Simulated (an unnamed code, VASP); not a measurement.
## Cross-check of BaAs2Ru2 between VASP and the unnamed code

Wanted: the spread between two codes on one cell, functional and k mesh. The cell is taken from a series of VASP runs on this material, whose earlier steps may have relaxed, scaled or displaced it; both programs get it as it stands.

Program: the unnamed code. Level of theory: plane waves, with VASP 6.6.1 beside it; relaxation of cell and atoms at PBE. Results are calculated unless marked as measured.

### Step 1. The starting structure

Symmetry: I4/mmm, No. 139, tetragonal system. Conventional cell: a = 4.199 Å, b = 4.199 Å, c = 12.388 Å, α = 90.00°, β = 90.00°, γ = 90.00°. Nearest to Ba lie 8 As at 3.50 Å and 8 Ru at 3.74 Å. Nearest to Ru lie 4 As at 2.44 Å and 4 Ru at 2.97 Å and 4 Ba at 3.74 Å. Nearest to As lie 4 Ru at 2.44 Å and 4 Ba at 3.50 Å. Farther neighbours are not listed.

Coordinates:

```xyz
5
Lattice="-2.0995 2.0995 6.1942 2.0995 -2.0995 6.1942 2.0995 2.0995 -6.1942" Properties=species:S:1:pos:R:3 pbc="T T T"
Ba    0.0000    0.0000    0.0000
Ru    2.0995    0.0000    3.0971
Ru    0.0000    2.0995    3.0971
As    0.0000    0.0000    4.3361
As    0.0000    0.0000    8.0523
```

### Step 2. VASP: relaxation of cell and atoms, PBE

The relaxed volume is the usual yardstick between codes: its relative difference is about their pressure difference at one cell divided by the bulk modulus.

Lines of VASP's logs that name or quote its potential files are left out.

The input, INCAR:

```
SYSTEM = BaAs2Ru2
PREC = Accurate
ENCUT = 450
EDIFF = 1E-06
NELM = 100
ISMEAR = 1
SIGMA = 0.15
LREAL = .FALSE.
ALGO = Normal
GGA = PE
NBANDS = 30
LASPH = .TRUE.
LORBIT = 11
LWAVE = .FALSE.
LCHARG = .FALSE.
KPAR = 8
IBRION = 2
NSW = 50
ISIF = 3
EDIFFG = -0.006
```

The input, POSCAR:

```
BaAs2Ru2
1.0
   -2.0995439899      2.0995439899      6.1941938351
    2.0995439899     -2.0995439899      6.1941938351
    2.0995439899      2.0995439899     -6.1941938351
Ba Ru As
1 2 2
Direct
    0.0000000000      0.0000000000      0.0000000000
    0.2500000000      0.7500000000      0.5000000000
    0.7500000000      0.2500000000      0.5000000000
    0.3500120101      0.3500120101      0.0000000000
    0.6499879899      0.6499879899      0.0000000000
```

The input, KPOINTS:

```
Automatic mesh
0
Gamma
10 10 10
0 0 0
```

Potentials, in the order of the species: Ba_sv, Ru_pv and As (PBE family, release 64).

On the command line:

```console
mpirun -np 8 vasp_std
```

Numbers of over 12 decimals in the logs are rounded to 6 here.

What it wrote:

```text
[banner, memory and clock lines left out]
running    8 mpi-ranks, on    1 nodes
 distrk:  each k-point on    1 cores,    8 groups
 distr:  one band on    1 cores,    1 groups

 POSCAR found type information on POSCAR BaRuAs
 POSCAR found :  3 types and       5 ions
|                                                                             |
|           W    W    AA    RRRRR   N    N  II  N    N   GGGG   !!!           |
|           W    W   A  A   R    R  NN   N  II  NN   N  G    G  !!!           |
|           W    W  A    A  R    R  N N  N  II  N N  N  G       !!!           |
|           W WW W  AAAAAA  RRRRR   N  N N  II  N  N N  G  GGG   !            |
|           WW  WW  A    A  R   R   N   NN  II  N   NN  G    G                |
|           W    W  A    A  R    R  N    N  II  N    N   GGGG   !!!           |
|                                                                             |
|     For optimal performance we recommend to set                             |
|       NCORE = 2 up to number-of-cores-per-socket                            |
|     NCORE specifies how many cores store one orbital (NPAR=cpu/NCORE).      |
|     This setting can greatly improve the performance of VASP for DFT.       |
|     The default, NCORE=1 might be grossly inefficient on modern             |
|     multi-core architectures or massively parallel machines. Do your        |
|     Unfortunately you need to use the default for GW and RPA                |
|     calculations (for HF NCORE is supported but not extensively tested      |
|     yet).                                                                   |
|                                                                             |

 LDA part: xc-table for (Slater+PW92), standard interpolation
 POSCAR, INCAR and KPOINTS ok, starting setup
 FFT: planning ... GRIDC
 FFT: planning ... GRID_SOFT
 FFT: planning ... GRID
 WAVECAR not read
 entering main loop
       N       E                     dE             d eps       ncg     rms          rms(c)
DAV:   1     0.377247798227E+03    0.37725E+03   -0.24269E+04  6848   0.136E+03
DAV:   2    -0.139453428608E+02   -0.39119E+03   -0.37426E+03  7128   0.364E+02
DAV:   3    -0.335872919122E+02   -0.19642E+02   -0.19023E+02  8210   0.735E+01
DAV:   4    -0.340206396075E+02   -0.43335E+00   -0.43182E+00  7906   0.942E+00
DAV:   5    -0.340329796137E+02   -0.12340E-01   -0.12336E-01  8334   0.143E+00    0.162E+01
DAV:   6    -0.334444626025E+02    0.58852E+00   -0.60901E+00  7000   0.162E+01    0.522E+00
DAV:   7    -0.331539462996E+02    0.29052E+00   -0.18152E+00  6930   0.930E+00    0.489E+00
DAV:   8    -0.330754298695E+02    0.78516E-01   -0.29526E-01  7196   0.375E+00    0.810E-01
DAV:   9    -0.330751432506E+02    0.28662E-03   -0.32652E-02  7550   0.968E-01    0.224E-01
DAV:  10    -0.330751684518E+02   -0.25201E-04   -0.41115E-03  7184   0.436E-01    0.582E-02
DAV:  11    -0.330752268564E+02   -0.58405E-04   -0.20606E-04  7238   0.851E-02    0.332E-02
DAV:  12    -0.330752436907E+02   -0.16834E-04   -0.53167E-05  7794   0.356E-02    0.130E-02
DAV:  13    -0.330752430508E+02    0.63993E-06   -0.71249E-06  6560   0.166E-02
   1 F= -.33075243E+02 E0= -.33075687E+02  d E =-.330752E+02
 curvature:   0.00 expect dE= 0.000E+00 dE for cont linesearch  0.000E+00
 trial: gam= 0.00000 g(F)=  0.711E-06 g(S)=  0.816E-05 ort = 0.000E+00 (trialstep = 0.100E+01)
 search vector abs. value=  0.887E-05
 reached required accuracy - stopping structural energy minimisation
```

OUTCAR, selected parts (step 2):

```text
ion  position               nearest neighbor table
   1  0.000  0.000  0.000-   5 3.50   5 3.50   5 3.50   4 3.50   5 3.50   4 3.50   4 3.50   4 3.50
                             2 3.74   3 3.74   3 3.74   2 3.74   3 3.74   2 3.74   2 3.74   3 3.74
   2  0.250  0.750  0.500-   4 2.44   5 2.44   4 2.44   5 2.44   3 2.97   3 2.97   3 2.97   3 2.97
                             1 3.74   1 3.74   1 3.74   1 3.74
   3  0.750  0.250  0.500-   4 2.44   5 2.44   4 2.44   5 2.44   2 2.97   2 2.97   2 2.97   2 2.97
                             1 3.74   1 3.74   1 3.74   1 3.74
   4  0.350  0.350  0.000-   2 2.44   3 2.44   2 2.44   3 2.44   1 3.50   1 3.50   1 3.50   1 3.50

  LATTYP: Found a body centered tetragonal cell.
 ALAT       =     4.1990879798
 C/A-ratio  =     2.9502567533

 Subroutine GETGRP returns: Found 16 space group operations
 (whereof 16 operations were pure point group operations)

The static configuration has the point symmetry D_4h.

 Found    102 irreducible k-points:

   k-points           NKPTS =    102   k-points in BZ     NKDIM =    102   number of bands    NBANDS=     30

   dimension x,y,z NGX =    48 NGY =   48 NGZ =   48
   dimension x,y,z NGXF=    96 NGYF=   96 NGZF=   96

   ENCUT  =  450.0 eV  33.07 Ry    5.75 a.u.  11.88 11.88 11.88*2*pi/ulx,y,z

   NELECT =      48.0000    total number of electrons

 k-points in reciprocal lattice and weights: Automatic mesh
   0.00000000  0.00000000  0.00000000       0.001
   0.10000000  0.00000000 -0.00000000       0.008
   0.20000000  0.00000000 -0.00000000       0.008
   0.30000000  0.00000000 -0.00000000       0.008
   0.40000000  0.00000000  0.00000000       0.008
   0.50000000  0.00000000 -0.00000000       0.004
   0.10000000  0.10000000 -0.00000000       0.008
   0.20000000  0.10000000 -0.00000000       0.016
   0.30000000  0.10000000 -0.00000000       0.016
[...]
-0.40000000 -0.40000000  0.40000000       0.002
   0.50000000  0.50000000  0.50000000       0.001

 average (electrostatic) potential at core
       1 -33.9354       2 -72.9283       3 -72.9283       4 -48.3629       5 -48.3629

 E-fermi :   6.3530

 k-point     1 :       0.0000    0.0000    0.0000
  band No.  band energies     occupation
    ...
     20       5.3026      2.00000
     21       5.4249      2.00000
     22       6.1536      2.06800
     23       6.2837      1.69683
     24       6.2837      1.69683
     25       6.8092     -0.00015
     26       7.5026     -0.00000
     27       8.5749     -0.00000
     28       9.4667      0.00000
     29       9.4667      0.00000
    ...

 k-point     2 :       0.1000    0.0000   -0.0000
  band No.  band energies     occupation
    ...
     20       5.2421      2.00000
     21       5.4608      2.00000
     22       6.0352      2.01069
     23       6.1674      2.07087
     24       6.1791      2.06948
     25       6.8710     -0.00001
     26       7.5387     -0.00000
     27       8.5789     -0.00000
     28       9.1504     -0.00000
     29       9.5440      0.00000
    ...

 k-point     3 :       0.2000    0.0000   -0.0000
  band No.  band energies     occupation
    ...
     20       5.0975      2.00000
     21       5.5215      2.00000
     22       5.7105      2.00000
     23       5.8794      2.00008
     24       5.9029      2.00019
     25       6.8958     -0.00000
     26       7.6659     -0.00000
     27       8.6568     -0.00000
     28       8.7939     -0.00000
     29       9.6352      0.00000
    ...

  Total       -0.0172996     -0.0172996     -0.0157228      0.0000000     -0.0000000      0.0000000
  in kB       -0.2537765     -0.2537765     -0.2306457      0.0000000     -0.0000000      0.0000000
  external PRESSURE =      -0.2460662 kB  Pullay stress =       0.0000000 kB

  energy-cutoff  :      450.00
  volume of cell :      109.22
      direct lattice vectors                 reciprocal lattice vectors
    -2.099543990  2.099543990  6.194193835     0.000000000  0.238146951  0.080720755
     2.099543990 -2.099543990  6.194193835     0.238146951  0.000000000  0.080720755
     2.099543990  2.099543990 -6.194193835     0.238146951  0.238146951  0.000000000

 POSITION                                       TOTAL-FORCE (eV/Angst)
 -----------------------------------------------------------------------------------
      0.00000      0.00000      0.00000         0.000000      0.000000      0.000000
      2.09954      0.00000      3.09710         0.000000      0.000000      0.000000
      0.00000      2.09954      3.09710         0.000000      0.000000      0.000000
      0.00000      0.00000      4.33608        -0.000000     -0.000000      0.002714
      0.00000      0.00000      8.05230        -0.000000     -0.000000     -0.002714
 -----------------------------------------------------------------------------------
    total drift:                                0.000000     -0.000000      0.000000

  FREE ENERGIE OF THE ION-ELECTRON SYSTEM (eV)
  ---------------------------------------------------
  free  energy   TOTEN  =       -33.0752430508 eV

  energy  without entropy=      -33.0765752429  energy(sigma->0) =      -33.07568711

 reached required accuracy - stopping structural energy minimisation

 total charge
# of ion       s       p       d       tot
------------------------------------------
    1        2.005   5.596   0.320   7.921
    2        0.309   6.223   6.178  12.709
    3        0.309   6.223   6.178  12.709
    4        1.207   1.539   0.095   2.841
    5        1.207   1.539   0.095   2.841
--------------------------------------------------
tot          5.036  21.119  12.865  39.020

[... 3 further parts left out ...]
```

CONTCAR:

```
BaAs2Ru2
   1.00000000000000
    -2.0995439898999999    2.0995439898999999    6.1941938351000001
     2.0995439898999999   -2.0995439898999999    6.1941938351000001
     2.0995439898999999    2.0995439898999999   -6.1941938351000001
  Ba              Ru              As
     1     2     2
Direct
     0.0000000000000000    0.0000000000000000    0.0000000000000000
     0.2500000000000000    0.7500000000000000    0.5000000000000000
     0.7500000000000000    0.2500000000000000    0.5000000000000000
     0.3500120101000022    0.3500120101000022    0.0000000000000000
     0.6499879898999978    0.6499879898999978    0.0000000000000000
```

Harder data sets than Ba_sv exist (the GW ones), and pressures, volumes and forces can shift noticeably with them.

(Continued in part 2 of 2.)

[Lines on the potential files, build, host, timing and source positions are cut from VASP's logs without a mark.]

[Logs are printed without paths, hosts, clocks, repeated set-up lines and the standing remarks that a program may print on its own settings, such as how far it seeks lower states.]

[Hosts, paths, dates, database ids (printed as entryN), source tags and the programs' standing remarks are cut or masked in the printed files.]
